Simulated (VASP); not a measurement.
# Ca2AsI (R-3m) in VASP: notebook

The runs below take Ca2AsI through single point, with r2SCAN.

Program: VASP 6.6.1. These are calculated values, not measurements. Logs are shortened: lines on timing, memory, paths and dates and some standing lists are left out, and cuts for length are marked.

### Step 1. The cell of the first run

Symmetry: R-3m, No. 166, trigonal system. The conventional cell has a = 4.617 Å, b = 4.617 Å, c = 22.290 Å, α = 90.00°, β = 90.00°, γ = 120.00°. Ca (site symmetry 3m) has 3 As at 3.03 Å and 3 I at 3.50 Å and 3 Ca at 3.93 Å within 4.0 Å. As (site symmetry -3m) has 6 Ca at 3.03 Å within 4.0 Å. I (site symmetry -3m) has 6 Ca at 3.50 Å and 6 As at 4.57 Å and 6 I at 4.62 Å within 4.7 Å.

### Step 2. Single point, r2SCAN (strain +0.050 along x and y, +0.000 along z)

POSCAR

```
Ca2AsI
1.0
    2.3084241588      1.3327693095      7.4300000000
   -2.3084241588      1.3327693095      7.4300000000
    0.0000000000     -2.6655386189      7.4300000000
Ca As I
2 1 1
Direct
    0.2313000000      0.2313000000      0.2313000000
    0.7687000000      0.7687000000      0.7687000000
    0.5000000000      0.5000000000      0.5000000000
    0.0000000000      0.0000000000      0.0000000000
```

INCAR.step1

```
SYSTEM = Ca2AsI
ALGO = Normal
EDIFF = 1E-4
ENCUT = 520
GGA = PE
ISMEAR = 0
LASPH = .True.
LCHARG = .False.
LREAL = .False.
LWAVE = .True.
NBANDS = 24
NELM = 80
PREC = Accurate
SIGMA = 0.05
```

INCAR.step2

```
SYSTEM = Ca2AsI
ALGO = Normal
EDIFF = 1E-6
ENCUT = 520
ISIF = 2
ISMEAR = 0
ISTART = 1
LASPH = .True.
LCHARG = .True.
LELF = .True.
LMIXTAU = .True.
LREAL = .False.
LVHAR = .True.
LWAVE = .False.
METAGGA = R2SCAN
NBANDS = 24
NELM = 80
PREC = Accurate
SIGMA = 0.05
```

KPOINTS

```
k-points
0
Gamma
  6 6 6
  0 0 0
```

Potentials or basis: VASP PAW PBE potentials, release 64 (Ca_sv, As, I).

Started as:

```
> cat potpaw_PBE.64/Ca_sv/POTCAR potpaw_PBE.64/As/POTCAR potpaw_PBE.64/I/POTCAR > POTCAR
> cp INCAR.step1 INCAR
> mpirun -np 1 vasp_std > vasp.out
> cp INCAR.step2 INCAR
> mpirun -np 1 vasp_std > vasp.out
```

OUTCAR:

```text
SYSTEM = Ca2AsI
   EDIFF = 1E-6
   ENCUT = 520
   ISIF = 2
   ISMEAR = 0
   ISTART = 1
   LASPH = .True.
   LREAL = .False.
   METAGGA = R2SCAN
   NELM = 80
   PREC = Accurate

 ion  position               nearest neighbor table
   1  0.231  0.231  0.231-   3 3.03   3 3.03   3 3.03
   2  0.769  0.769  0.769-   3 3.03   3 3.03   3 3.03
   3  0.500  0.500  0.500-   1 3.03   2 3.03   1 3.03   1 3.03   2 3.03   2 3.03
   4  0.000  0.000  0.000-

  LATTYP: Found a trigonal (rhomboedric) cell.
 ALAT       =     7.8936681036
 COS(alpha) =     0.8289577138

  Lattice vectors:

 A1 = (   2.3084241588,   1.3327693095,   7.4300000000)
 A2 = (  -2.3084241588,   1.3327693095,   7.4300000000)
 A3 = (   0.0000000000,  -2.6655386189,   7.4300000000)

Analysis of symmetry for initial positions (statically):
=====================================================================
 Subroutine PRICEL returns:
 Original cell was already a primitive cell.

 Routine SETGRP: Setting up the symmetry group for a
 trigonal (rhombohedral) supercell.

 Subroutine GETGRP returns: Found 12 space group operations
 (whereof 12 operations were pure point group operations)
 out of a pool of 12 trial point group operations.

The static configuration has the point symmetry D_3d.

Analysis of symmetry for dynamics (positions and initial velocities):
=====================================================================
 Subroutine PRICEL returns:
 Original cell was already a primitive cell.

 Routine SETGRP: Setting up the symmetry group for a
 trigonal (rhombohedral) supercell.

 Subroutine GETGRP returns: Found 12 space group operations
 (whereof 12 operations were pure point group operations)
 out of a pool of 12 trial point group operations.

The dynamic configuration has the point symmetry D_3d.

 Subroutine INISYM returns: Found 12 space group operations
 (whereof 12 operations are pure point group operations),
 and found     1 'primitive' translations

----------------------------------------------------------------------------------------

                                     Primitive cell

  volume of cell :     137.1547

  direct lattice vectors                    reciprocal lattice vectors
     2.308424159  1.332769309  7.430000000     0.216597976  0.125052900  0.044863167
    -2.308424159  1.332769309  7.430000000    -0.216597976  0.125052900  0.044863167
     0.000000000 -2.665538619  7.430000000     0.000000000 -0.250105799  0.044863167

  length of vectors
     7.893668104  7.893668104  7.893668104     0.254097648  0.254097648  0.254097648

  position of ions in fractional coordinates (direct lattice)
     0.231300000  0.231300000  0.231300000
     0.768700000  0.768700000  0.768700000
     0.500000000  0.500000000  0.500000000
     0.000000000  0.000000000  0.000000000

  ion indices of the primitive-cell ions
   primitive index   ion index
                 1           1
                 2           2
                 3           3
                 4           4

----------------------------------------------------------------------------------------

 KPOINTS: k-points

Automatic generation of k-mesh.
 Grid dimensions read from file:
 generate k-points for:    6    6    6

 Generating k-lattice:

  Cartesian coordinates                     Fractional coordinates (reciprocal lattice)
     0.036099663  0.020842150  0.007477195     0.166666667 -0.000000000 -0.000000000
    -0.036099663  0.020842150  0.007477195    -0.000000000  0.166666667 -0.000000000
     0.000000000 -0.041684300  0.007477195     0.000000000  0.000000000  0.166666667

  Length of vectors
     0.042349608  0.042349608  0.042349608

  Shift w.r.t. Gamma in fractional coordinates (k-lattice)
     0.000000000  0.000000000  0.000000000

 Subroutine IBZKPT returns following result:
 ===========================================

 Found     32 irreducible k-points:

 Following reciprocal coordinates:
            Coordinates               Weight
  0.000000  0.000000  0.000000      1.000000
  0.166667 -0.000000  0.000000      6.000000
  0.333333  0.000000  0.000000      6.000000
  0.500000  0.000000  0.000000      3.000000
  0.166667  0.166667  0.000000      6.000000
  0.333333  0.166667  0.000000     12.000000
[... 16 lines left out ...]
  0.500000  0.500000  0.166667      6.000000
 -0.333333  0.500000  0.166667     12.000000
 [... further k-points ...]
   k-points           NKPTS =     32   k-points in BZ     NKDIM =     32   number of bands    NBANDS=     24
   number of dos      NEDOS =    301   number of ions     NIONS =      4
   total plane-waves  NPLWV = 216000
   dimension x,y,z NGX =    60 NGY =   60 NGZ =   60
   dimension x,y,z NGXF=   120 NGYF=  120 NGZF=  120
   ions per type =               2   1   1
   NGX,Y,Z   is equivalent  to a cutoff of  12.64, 12.64, 12.64 a.u.
   NGXF,Y,Z  is equivalent  to a cutoff of  25.27, 25.27, 25.27 a.u.
 SYSTEM =  Ca2AsI
   PREC   = accura    normal or accurate (medium, high low for compatibility)
   ISTART =      1    job   : 0-new  1-cont  2-samecut
   ICHARG =      0    charge: 1-file 2-atom 10-const
   ISPIN  =      1    spin polarized calculation?
   LNONCOLLINEAR =      F non collinear calculations
   LSORBIT =      F    spin-orbit coupling
   LASPH  =      T    aspherical Exc in radial PAW
   ENCUT  =  520.0 eV  38.22 Ry    6.18 a.u.  14.68 14.68 14.68*2*pi/ulx,y,z
   NELM   =     80;   NELMIN=  2; NELMDL=  0     # of ELM steps
   EDIFF  = 0.1E-05   stopping-criterion for ELM
   LREAL  =      F    real-space projection
   EDIFFG = 0.1E-04   stopping-criterion for IOM
   NSW    =      0    number of steps for IOM
   IBRION =     -1    ionic relax: 0-MD 1-quasi-New 2-CG
   NFREE  =      0    steps in history (QN), initial steepest desc. (CG)
   ISIF   =      2    stress and relaxation
   ISYM   =      2    0-nonsym 1-usesym 2-fastsym
   POTIM  = 0.5000    time-step for ionic-motion
   TEBEG  =    0.0;   TEEND  =   0.0 temperature during run
   PSTRESS=    0.0 pullay stress
   NELECT =      32.0000    total number of electrons
   NUPDOWN=      -1.0000    fix difference up-down
   EMIN   =  10.00;   EMAX   =-10.00  energy-range for DOS
   EFERMI =   0.00;   METHOD = LEGACY
   ISMEAR =     0;   SIGMA  =   0.05  broadening in eV -4-tet -1-fermi 0-gaus
   EFERMI_NEDOS =   21; number of points for ismear=-14 and -15
   IALGO  =     38    algorithm
   IMIX   =      4    mixing-type and parameters
     AMIX     =   0.40;   BMIX     =  1.00
     AMIX_MAG =   1.60;   BMIX_MAG =  1.00
  volume/ion in A,a.u.               =      34.29       231.39
  Fermi-wavevector in a.u.,A,eV,Ry     =   1.007832  1.904525 13.819769  1.015724
  Thomas-Fermi vector in A             =   2.140661
   LORBIT       =      0    0 simple, 1 ext, 2 COOP (PROOUT), +10 PAW based schemes
   METAGGA = R2SCAN    functional components
   LHFCALC =     F    Hartree Fock is set to
   AEXX    =    0.0000 exact exchange contribution
   IVDW    =     0    specifies the selected vdW correction
   LEPSILON=     F    determine dielectric tensor
   LRPA    =     F    only Hartree local field effects (RPA)
 non-spin polarized calculation
 Gauss-broadening in eV      SIGMA  =   0.05
  energy-cutoff  :      520.00
  volume of cell :      137.15
 maximum number of plane-waves:      3720
   NGX = 29   NGY = 29   NGZ = 29

 number of electron      31.9999999 magnetization

 Free energy of the ion-electron system (eV)
  ---------------------------------------------------
  ext. energy  EPLUGINS =         0.00000000
  ---------------------------------------------------
  free energy    TOTEN  =       -59.72625317 eV

  energy without entropy =      -59.72625317  energy(sigma->0) =      -59.72625317

 E-fermi :   2.7097     XC(G=0):  -8.6307

 val. band max:        2.4053865659   @ k =   0.0000   0.0000   0.0000
 cond. band min:       4.4468850167   @ k =   0.5000   0.5000   0.0000
 fundamental gap:      2.0414984508
 Fermi energy:         2.7096668442

 k-point     1 :       0.0000    0.0000    0.0000
  band No.  band energies     occupation
      1     -40.0456      2.00000
      2     -40.0391      2.00000
      3     -20.2433      2.00000
      4     -20.1806      2.00000
      5     -20.1298      2.00000
      6     -20.1298      2.00000
[... 16 lines left out ...]
     23       6.5526      0.00000
     24       7.1235      0.00000

 k-point     2 :       0.1667   -0.0000    0.0000
  band No.  band energies     occupation
      1     -40.0450      2.00000
      2     -40.0392      2.00000
      3     -20.2391      2.00000
      4     -20.1850      2.00000
      5     -20.1342      2.00000
      6     -20.1329      2.00000
[... 16 lines left out ...]
     23       6.7963      0.00000
     24       7.3135      0.00000

 k-point     3 :       0.3333    0.0000    0.0000
  band No.  band energies     occupation
      1     -40.0435      2.00000
      2     -40.0398      2.00000
      3     -20.2286      2.00000
      4     -20.1965      2.00000
      5     -20.1432      2.00000
      6     -20.1384      2.00000
[... 16 lines left out ...]
     23       7.3132      0.00000
     24       7.5583      0.00000

 k-point     4 :       0.5000    0.0000    0.0000
  band No.  band energies     occupation
      1     -40.0425      2.00000
      2     -40.0403      2.00000
      3     -20.2196      2.00000
      4     -20.2067      2.00000
      5     -20.1477      2.00000
      6     -20.1410      2.00000
[... 16 lines left out ...]
     23       7.3253      0.00000
     24       7.3461      0.00000

 k-point     5 :       0.1667    0.1667    0.0000
  band No.  band energies     occupation
      1     -40.0450      2.00000
      2     -40.0392      2.00000
      3     -20.2388      2.00000
      4     -20.1854      2.00000
      5     -20.1340      2.00000
      6     -20.1331      2.00000
[... 16 lines left out ...]
     23       6.6945      0.00000
     24       7.4923      0.00000

 k-point     6 :       0.3333    0.1667    0.0000
  band No.  band energies     occupation
      1     -40.0439      2.00000
      2     -40.0396      2.00000
      3     -20.2315      2.00000
      4     -20.1933      2.00000
      5     -20.1434      2.00000
      6     -20.1361      2.00000
[... 16 lines left out ...]
     23       7.1717      0.00000
     24       7.3361      0.00000
[... 379 lines left out ...]
 k-point    21 :      -0.3333    0.3333    0.1667
  band No.  band energies     occupation
      1     -40.0425      2.00000
      2     -40.0403      2.00000
      3     -20.2206      2.00000
      4     -20.2054      2.00000
      5     -20.1531      2.00000
      6     -20.1368      2.00000
[... 16 lines left out ...]
     23       7.2753      0.00000
     24       7.6479      0.00000

 k-point    22 :      -0.1667    0.3333    0.1667
  band No.  band energies     occupation
      1     -40.0425      2.00000
      2     -40.0403      2.00000
      3     -20.2216      2.00000
      4     -20.2040      2.00000
      5     -20.1532      2.00000
      6     -20.1364      2.00000
[... 16 lines left out ...]
     23       7.1594      0.00000
     24       7.4467      0.00000

 k-point    23 :       0.5000    0.5000    0.1667
  band No.  band energies     occupation
      1     -40.0435      2.00000
      2     -40.0398      2.00000
      3     -20.2278      2.00000
      4     -20.1993      2.00000
      5     -20.1431      2.00000
      6     -20.1390      2.00000
[... 16 lines left out ...]
     23       7.1428      0.00000
     24       7.5132      0.00000

 k-point    24 :      -0.3333    0.5000    0.1667
  band No.  band energies     occupation
      1     -40.0425      2.00000
      2     -40.0403      2.00000
      3     -20.2210      2.00000
      4     -20.2056      2.00000
      5     -20.1530      2.00000
      6     -20.1370      2.00000
[... 16 lines left out ...]
     23       7.2603      0.00000
     24       7.4827      0.00000

 [... further k-points ...]

------------------------ aborting loop because EDIFF is reached ----------------------------------------

  FORCE on cell =-STRESS in cart. coord.  units (eV):
  Direction    XX          YY          ZZ          XY          YZ          ZX
  --------------------------------------------------------------------------------------
  -------------------------------------------------------------------------------------
  Total       -3.4190628     -3.4190628     -1.3670531      0.0000000     -0.0000000      0.0000000
  in kB      -39.9399026    -39.9399026    -15.9692792      0.0000000     -0.0000000      0.0000000
  external PRESSURE =     -31.9496948 kB  Pullay stress =       0.0000000 kB

 VOLUME and BASIS-vectors are now :
 -----------------------------------------------------------------------------
  energy-cutoff  :      520.00
  volume of cell :      137.15
      direct lattice vectors                 reciprocal lattice vectors
     2.308424159  1.332769309  7.430000000     0.216597976  0.125052900  0.044863167
    -2.308424159  1.332769309  7.430000000    -0.216597976  0.125052900  0.044863167
     0.000000000 -2.665538619  7.430000000     0.000000000 -0.250105799  0.044863167

 POSITION                                       TOTAL-FORCE (eV/Angst)
 -----------------------------------------------------------------------------------
      0.00000      0.00000      5.15568        -0.000000     -0.000000     -0.244634
      0.00000      0.00000     17.13432        -0.000000      0.000000      0.244634
      0.00000      0.00000     11.14500         0.000000      0.000000     -0.000000
      0.00000      0.00000      0.00000        -0.000000      0.000000     -0.000000
 -----------------------------------------------------------------------------------
    total drift:                                0.000000     -0.000000      0.000000

  FREE ENERGIE OF THE ION-ELECTRON SYSTEM (eV)
  ---------------------------------------------------
  free  energy   TOTEN  =       -59.7262531741 eV

  energy  without entropy=      -59.7262531741  energy(sigma->0) =      -59.72625317
```

Run time: 14 min. Hardware: 1 thread of AMD EPYC 7R13 (Zen 3), shared host; peak memory 0.58 GiB.

Results:

```yaml
Free_energy: -59.7263 eV
Pressure: -3.2 GPa
Largest_force: 0.245 eV/Å
Band_gap_on_the_k_mesh: 2.04 eV (least direct gap 2.22 eV)
```

Forces on the atoms (eV/Å):
```
Ca   0.000  0.000 -0.245
Ca   0.000  0.000  0.245
As   0.000  0.000  0.000
I    0.000  0.000  0.000
```

Stress tensor (GPa, compression positive):
```
-3.99  0.00  0.00
 0.00 -3.99  0.00
 0.00  0.00 -1.60
```

Caveat: the cell differs from its parent crystal (strain +0.050 along x and y, +0.000 along z); the cell stands under tension; the PAW data sets were made with another functional, which shifts forces and pressure a little; spin-orbit coupling is left out, which moves the levels of the heavy elements. A k mesh can miss the band edges.

[end of part 1 of 2]
